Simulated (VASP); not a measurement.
# NbZn3 (Pm-3m) in VASP: further runs, part 2 of 2

VASP 6.6.1. Earlier steps stand in the parts before.

## Step 3: Single point, r2SCAN

This run uses another cell than the first one, of 14.27 Å³/atom.

The input, POSCAR:

```
NbZn3
1.0
    3.8498650300      0.0000000000      0.0000000000
    0.0000000000      3.8498650300      0.0000000000
    0.0000000000      0.0000000000      3.8498650300
Nb Zn
1 3
Direct
    0.0000000000      0.0000000000      0.0000000000
    0.0000000000      0.5000000000      0.5000000000
    0.5000000000      0.0000000000      0.5000000000
    0.5000000000      0.5000000000      0.0000000000
```

The input, INCAR.step1:

```
SYSTEM = NbZn3
PREC = Accurate ; ENCUT = 520
ISMEAR = -1 ; SIGMA = 0.1
LREAL = .FALSE. ; LASPH = .TRUE.
NELM = 60 ; NBANDS = 32
GGA = PE ; ALGO = Normal
EDIFF = 1E-4 ; LWAVE = .TRUE.
LCHARG = .FALSE.
```

The input, INCAR.step2:

```
SYSTEM = NbZn3
PREC = Accurate ; ENCUT = 520
EDIFF = 1E-6 ; ISMEAR = -1
SIGMA = 0.1 ; LREAL = .FALSE.
LASPH = .TRUE. ; NELM = 60
ALGO = Normal ; ISIF = 2
LWAVE = .FALSE. ; LCHARG = .FALSE.
METAGGA = R2SCAN ; LMIXTAU = .TRUE.
NBANDS = 32 ; ISTART = 1
```

The input, KPOINTS:

```
Automatic mesh
0
G
  9 9 9
  0 0 0
```

Potentials or basis: VASP PAW PBE potentials, release 64 (Nb_sv, Zn).

Launch:

```bash
$ cat potpaw_PBE.64/Nb_sv/POTCAR potpaw_PBE.64/Zn/POTCAR > POTCAR
$ cp INCAR.step1 INCAR
$ mpirun -np 1 vasp_std > vasp.out
$ cp INCAR.step2 INCAR
$ mpirun -np 1 vasp_std > vasp.out
```

OUTCAR:

```text
SYSTEM = NbZn3
   PREC = Accurate
   ENCUT = 520
   EDIFF = 1E-6
   ISMEAR = -1
   LREAL = .FALSE.
   LASPH = .TRUE.
   NELM = 60
   ISIF = 2
   METAGGA = R2SCAN
   ISTART = 1

 ion  position               nearest neighbor table
   1  0.000  0.000  0.000-   2 2.72   3 2.72   4 2.72   2 2.72   3 2.72   2 2.72   4 2.72   2 2.72
                             3 2.72   4 2.72   3 2.72   4 2.72
   2  0.000  0.500  0.500-   1 2.72   3 2.72   4 2.72   1 2.72   4 2.72   1 2.72   3 2.72   1 2.72
                             3 2.72   4 2.72   4 2.72   3 2.72
   3  0.500  0.000  0.500-   1 2.72   2 2.72   4 2.72   1 2.72   4 2.72   2 2.72   4 2.72   4 2.72
                             1 2.72   2 2.72   1 2.72   2 2.72
   4  0.500  0.500  0.000-   1 2.72   2 2.72   3 2.72   2 2.72   3 2.72   1 2.72   3 2.72   3 2.72
                             1 2.72   2 2.72   2 2.72   1 2.72

  LATTYP: Found a simple cubic cell.
 ALAT       =     3.8498650300

  Lattice vectors:

 A1 = (   3.8498650300,   0.0000000000,   0.0000000000)
 A2 = (   0.0000000000,   3.8498650300,   0.0000000000)
 A3 = (   0.0000000000,   0.0000000000,   3.8498650300)

Analysis of symmetry for initial positions (statically):
=====================================================================
 Subroutine PRICEL returns:
 Original cell was already a primitive cell.

 Routine SETGRP: Setting up the symmetry group for a
 simple cubic supercell.

 Subroutine GETGRP returns: Found 48 space group operations
 (whereof 48 operations were pure point group operations)
 out of a pool of 48 trial point group operations.

The static configuration has the point symmetry O_h .

Analysis of symmetry for dynamics (positions and initial velocities):
=====================================================================
 Subroutine PRICEL returns:
 Original cell was already a primitive cell.

 Routine SETGRP: Setting up the symmetry group for a
 simple cubic supercell.

[... 126 lines left out ...]
   IMIX   =      4    mixing-type and parameters
     AMIX     =   0.40;   BMIX     =  1.00
     AMIX_MAG =   1.60;   BMIX_MAG =  1.00
  volume/ion in A,a.u.               =      14.27        96.27
  Fermi-wavevector in a.u.,A,eV,Ry     =   1.556066  2.940538 32.944351  2.421341
  Thomas-Fermi vector in A             =   2.659916
   LORBIT       =      0    0 simple, 1 ext, 2 COOP (PROOUT), +10 PAW based schemes
   METAGGA = R2SCAN    functional components
   LHFCALC =     F    Hartree Fock is set to
   AEXX    =    0.0000 exact exchange contribution
   IVDW    =     0    specifies the selected vdW correction
   LEPSILON=     F    determine dielectric tensor
   LRPA    =     F    only Hartree local field effects (RPA)
 non-spin polarized calculation
  energy-cutoff  :      520.00
  volume of cell :       57.06
 maximum number of plane-waves:      1562
 NGX is ok and might be reduce to    30
   NGX = 15   NGY = 15   NGZ = 15

 number of electron      48.9999927 magnetization

 Free energy of the ion-electron system (eV)
  ---------------------------------------------------
  ext. energy  EPLUGINS =         0.00000000
  ---------------------------------------------------
  free energy    TOTEN  =       -52.31905139 eV

  energy without entropy =      -52.28032817  energy(sigma->0) =      -52.29968978

 E-fermi :   5.7581     XC(G=0): -13.5932

 val. band max:        5.7049266229   @ k =   0.4444   0.3333   0.0000
 cond. band min:       5.7911202256   @ k =   0.3333   0.3333   0.0000
 fundamental gap:      0.0861936028
 Fermi energy:         5.7580920701

 k-point     1 :       0.0000    0.0000    0.0000
  band No.  band energies     occupation
      1     -50.5782      2.00000
      2     -25.9602      2.00000
      3     -25.9602      2.00000
      4     -25.9602      2.00000
      5      -4.2744      2.00000
      6      -2.2966      2.00000
[... 829 lines left out ...]
     31      13.1419      0.00000
     32      14.8615      0.00000

 [... further k-points ...]

------------------------ aborting loop because EDIFF is reached ----------------------------------------

  FORCE on cell =-STRESS in cart. coord.  units (eV):
  Direction    XX          YY          ZZ          XY          YZ          ZX
  --------------------------------------------------------------------------------------
  -------------------------------------------------------------------------------------
  Total        2.2776597      2.2776597      2.2776597     -0.0000000     -0.0000000      0.0000000
  in kB       63.9532919     63.9532919     63.9532919     -0.0000000     -0.0000000      0.0000000
  external PRESSURE =      63.9532919 kB  Pullay stress =       0.0000000 kB

 VOLUME and BASIS-vectors are now :
 -----------------------------------------------------------------------------
  energy-cutoff  :      520.00
  volume of cell :       57.06
      direct lattice vectors                 reciprocal lattice vectors
     3.849865030  0.000000000  0.000000000     0.259749366  0.000000000  0.000000000
     0.000000000  3.849865030  0.000000000     0.000000000  0.259749366  0.000000000
     0.000000000  0.000000000  3.849865030     0.000000000  0.000000000  0.259749366

 POSITION                                       TOTAL-FORCE (eV/Angst)
 -----------------------------------------------------------------------------------
      0.00000      0.00000      0.00000         0.000000      0.000000      0.000000
      0.00000      1.92493      1.92493         0.000000      0.000000      0.000000
      1.92493      0.00000      1.92493         0.000000      0.000000      0.000000
      1.92493      1.92493      0.00000         0.000000      0.000000      0.000000
 -----------------------------------------------------------------------------------
    total drift:                                0.000000      0.000000     -0.000000

  FREE ENERGIE OF THE ION-ELECTRON SYSTEM (eV)
  ---------------------------------------------------
  free  energy   TOTEN  =       -52.3190513939 eV

  energy  without entropy=      -52.2803281686  energy(sigma->0) =      -52.29968978
```

OUTCAR.step1:

```text
SYSTEM = NbZn3
   PREC = Accurate
   ENCUT = 520
   ISMEAR = -1
   LREAL = .FALSE.
   LASPH = .TRUE.
[... 1072 lines left out ...]
      0.00000      1.92493      1.92493         0.000000      0.000000      0.000000
      1.92493      0.00000      1.92493         0.000000      0.000000      0.000000
      1.92493      1.92493      0.00000         0.000000      0.000000      0.000000
 -----------------------------------------------------------------------------------
    total drift:                                0.000000      0.000000     -0.000000

  FREE ENERGIE OF THE ION-ELECTRON SYSTEM (eV)
  ---------------------------------------------------
  free  energy   TOTEN  =       -14.0712975336 eV

  energy  without entropy=      -14.0297240157  energy(sigma->0) =      -14.05051077
```

OSZICAR.step1:

```text
N       E                     dE             d eps       ncg     rms          rms(c)
DAV:   1     0.416453873452E+03    0.41645E+03   -0.23721E+04  2248   0.231E+03
DAV:   2     0.215749663514E+02   -0.39488E+03   -0.38111E+03  2264   0.506E+02
DAV:   3    -0.134568982963E+02   -0.35032E+02   -0.33976E+02  2752   0.154E+02
DAV:   4    -0.149971859939E+02   -0.15403E+01   -0.15304E+01  3192   0.275E+01
DAV:   5    -0.150392608061E+02   -0.42075E-01   -0.42033E-01  3120   0.386E+00    0.938E+00
DAV:   6    -0.141517736912E+02    0.88749E+00   -0.30350E+00  2784   0.276E+01    0.547E+00
DAV:   7    -0.140953280340E+02    0.56446E-01   -0.48249E-01  3064   0.638E+00    0.199E+00
DAV:   8    -0.140755116848E+02    0.19816E-01   -0.58548E-02  3192   0.318E+00    0.118E+00
DAV:   9    -0.140713312998E+02    0.41804E-02   -0.16336E-02  2704   0.150E+00    0.252E-01
DAV:  10    -0.140714340609E+02   -0.10276E-03   -0.32987E-03  3176   0.463E-01    0.148E-01
DAV:  11    -0.140712982952E+02    0.13577E-03   -0.57831E-04  2528   0.202E-01    0.230E-02
DAV:  12    -0.140712975336E+02    0.76159E-06   -0.44134E-05  1280   0.484E-02
   1 F= -.14071298E+02 E0= -.14050511E+02  d E =-.415735E-01
```

Wall time 1.7 min (1 thread of Intel Xeon 6975P-C (Granite Rapids), shared host); peak memory 0.2 GiB.

Results:

- Free energy: -52.3191 eV
- Pressure: 6.4 GPa
- Band gap on the k mesh: zero (an odd number of electrons rules out a gap without spin polarisation)

Levels at points of the mesh, in eV from the Fermi level:
| k point | band 20 | band 21 | band 22 | band 23 | band 24 | band 25 | band 26 | band 27 | band 28 | band 29 |
| --- | --- | --- | --- | --- | --- | --- | --- | --- | --- | --- |
| (0.00, 0.00, 0.00) | -6.51 | -1.39 | -1.39 | 0.39 | 0.39 | 0.39 | 1.68 | 1.68 | 1.68 | 6.60 |

Caveat: the cell stands under pressure; the PAW data sets were made with another functional, which shifts forces and pressure a little.

## Step 4: Single point, r2SCAN

This run uses another cell than the first one, of 14.56 Å³/atom.

The input, POSCAR:

```
NbZn3
1.0
    3.8764166600      0.0000000000      0.0000000000
    0.0000000000      3.8764166600      0.0000000000
    0.0000000000      0.0000000000      3.8764166600
Nb Zn
1 3
Direct
    0.0000000000      0.0000000000      0.0000000000
    0.0000000000      0.5000000000      0.5000000000
    0.5000000000      0.0000000000      0.5000000000
    0.5000000000      0.5000000000      0.0000000000
```

The input, INCAR.step1:

```
PREC     = Accurate       # precision mode
ENCUT    = 520            # plane-wave cutoff, eV
ISMEAR   = -1             # smearing method
SIGMA    = 0.1            # smearing width, eV
LREAL    = False          # projectors in reciprocal space
LASPH    = True           # aspherical terms in the spheres
NELM     = 100            # most SCF steps
NBANDS   = 32             # bands
GGA      = PE             # functional
ALGO     = Normal         # electronic algorithm
EDIFF    = 1E-4           # SCF threshold, eV
LWAVE    = True           # write WAVECAR
LCHARG   = False          # write CHGCAR
```

The input, INCAR.step2:

```
PREC     = Accurate       # precision mode
ENCUT    = 520            # plane-wave cutoff, eV
EDIFF    = 1E-6           # SCF threshold, eV
ISMEAR   = -1             # smearing method
SIGMA    = 0.1            # smearing width, eV
LREAL    = False          # projectors in reciprocal space
LASPH    = True           # aspherical terms in the spheres
NELM     = 100            # most SCF steps
ALGO     = Normal         # electronic algorithm
ISIF     = 2              # what is computed and relaxed
LWAVE    = False          # write WAVECAR
LCHARG   = True           # write CHGCAR
METAGGA  = R2SCAN         # meta-GGA
LMIXTAU  = True         
LELF     = True           # ELF
LVHAR    = True         
NBANDS   = 32             # bands
ISTART   = 1
```

The input, KPOINTS:

```
regular mesh
0
Gamma
  9 9 9
```

Potentials or basis: VASP PAW PBE potentials, release 64 (Nb_sv, Zn).

Launch:

```bash
$ cat potpaw_PBE.64/Nb_sv/POTCAR potpaw_PBE.64/Zn/POTCAR > POTCAR
$ cp INCAR.step1 INCAR
$ mpirun -np 1 vasp_std > vasp.out
$ cp INCAR.step2 INCAR
$ mpirun -np 1 vasp_std > vasp.out
```

OUTCAR:

```text
PREC = Accurate
   ENCUT = 520
   EDIFF = 1E-6
   ISMEAR = -1
   LREAL = False
   LASPH = True
   NELM = 100
   ISIF = 2
   METAGGA = R2SCAN
   ISTART = 1

 ion  position               nearest neighbor table
   1  0.000  0.000  0.000-   2 2.74   3 2.74   4 2.74   2 2.74   3 2.74   2 2.74   4 2.74   2 2.74
                             3 2.74   4 2.74   3 2.74   4 2.74
   2  0.000  0.500  0.500-   1 2.74   3 2.74   4 2.74   1 2.74   4 2.74   1 2.74   3 2.74   1 2.74
                             3 2.74   4 2.74   4 2.74   3 2.74
   3  0.500  0.000  0.500-   1 2.74   2 2.74   4 2.74   1 2.74   4 2.74   2 2.74   4 2.74   4 2.74
                             1 2.74   2 2.74   1 2.74   2 2.74
   4  0.500  0.500  0.000-   1 2.74   2 2.74   3 2.74   2 2.74   3 2.74   1 2.74   3 2.74   3 2.74
                             1 2.74   2 2.74   2 2.74   1 2.74

  LATTYP: Found a simple cubic cell.
 ALAT       =     3.8764166600

  Lattice vectors:

 A1 = (   3.8764166600,   0.0000000000,   0.0000000000)
 A2 = (   0.0000000000,   3.8764166600,   0.0000000000)
 A3 = (   0.0000000000,   0.0000000000,   3.8764166600)

Analysis of symmetry for initial positions (statically):
=====================================================================
 Subroutine PRICEL returns:
[... 178 lines left out ...]
 cond. band min:       5.6031062561   @ k =   0.3333   0.3333   0.0000
 fundamental gap:      0.0838967720
 Fermi energy:         5.5710853265

 k-point     1 :       0.0000    0.0000    0.0000
  band No.  band energies     occupation
      1     -50.8155      2.00000
      2     -26.1882      2.00000
      3     -26.1882      2.00000
      4     -26.1882      2.00000
      5      -4.3267      2.00000
      6      -2.4101      2.00000
[... 829 lines left out ...]
     31      12.8462      0.00000
     32      14.5051      0.00000

 [... further k-points ...]

------------------------ aborting loop because EDIFF is reached ----------------------------------------

  FORCE on cell =-STRESS in cart. coord.  units (eV):
  Direction    XX          YY          ZZ          XY          YZ          ZX
  --------------------------------------------------------------------------------------
  -------------------------------------------------------------------------------------
  Total        1.1403128      1.1403128      1.1403128      0.0000000      0.0000000     -0.0000000
  in kB       31.3648523     31.3648523     31.3648523      0.0000000      0.0000000     -0.0000000
  external PRESSURE =      31.3648523 kB  Pullay stress =       0.0000000 kB

 VOLUME and BASIS-vectors are now :
 -----------------------------------------------------------------------------
  energy-cutoff  :      520.00
  volume of cell :       58.25
      direct lattice vectors                 reciprocal lattice vectors
     3.876416660  0.000000000  0.000000000     0.257970205  0.000000000  0.000000000
     0.000000000  3.876416660  0.000000000     0.000000000  0.257970205  0.000000000
     0.000000000  0.000000000  3.876416660     0.000000000  0.000000000  0.257970205

 POSITION                                       TOTAL-FORCE (eV/Angst)
 -----------------------------------------------------------------------------------
      0.00000      0.00000      0.00000         0.000000      0.000000      0.000000
      0.00000      1.93821      1.93821         0.000000      0.000000      0.000000
      1.93821      0.00000      1.93821         0.000000      0.000000      0.000000
      1.93821      1.93821      0.00000         0.000000      0.000000      0.000000
 -----------------------------------------------------------------------------------
    total drift:                                0.000000      0.000000     -0.000000

  FREE ENERGIE OF THE ION-ELECTRON SYSTEM (eV)
  ---------------------------------------------------
  free  energy   TOTEN  =       -52.3532258615 eV

  energy  without entropy=      -52.3131990945  energy(sigma->0) =      -52.33321248
```

It took 1.7 min on 1 thread of Intel Xeon 6975P-C (Granite Rapids), shared host; peak memory 0.2 GiB.

Results:

- Free energy: -52.3532 eV
- Pressure: 3.1 GPa
- Band gap on the k mesh: zero (an odd number of electrons rules out a gap without spin polarisation)

Levels at points of the mesh, in eV from the Fermi level:
```
           k point  band 21  band 22  band 23  band 24  band 25  band 26  band 27  band 28
(0.00, 0.00, 0.00)    -1.38    -1.38     0.39     0.39     0.39     1.63     1.63     1.63
```

Caveat: the cell stands under pressure; the PAW data sets were made with another functional, which shifts forces and pressure a little.

## Step 5: Overview

```csv
cell,gap on the mesh (eV),pressure (GPa)
"a = 3.823 Å, 4 atoms",none,10.2
"a = 3.850 Å, 4 atoms",none,6.4
"a = 3.876 Å, 4 atoms",none,3.1
```

Alike in all rows: task single point; level r2SCAN; potentials or basis VASP PAW PBE potentials, release 64 (Nb_sv, Zn); no spin polarisation; k mesh 9 × 9 × 9; cutoff (eV) 520; smearing fermi-dirac 0.1 eV.

Caveats: the cell stands under pressure; the PAW data sets were made with another functional, which shifts forces and pressure a little.

Total energies depend on the potentials used, so only differences within one code and one set of settings carry meaning.
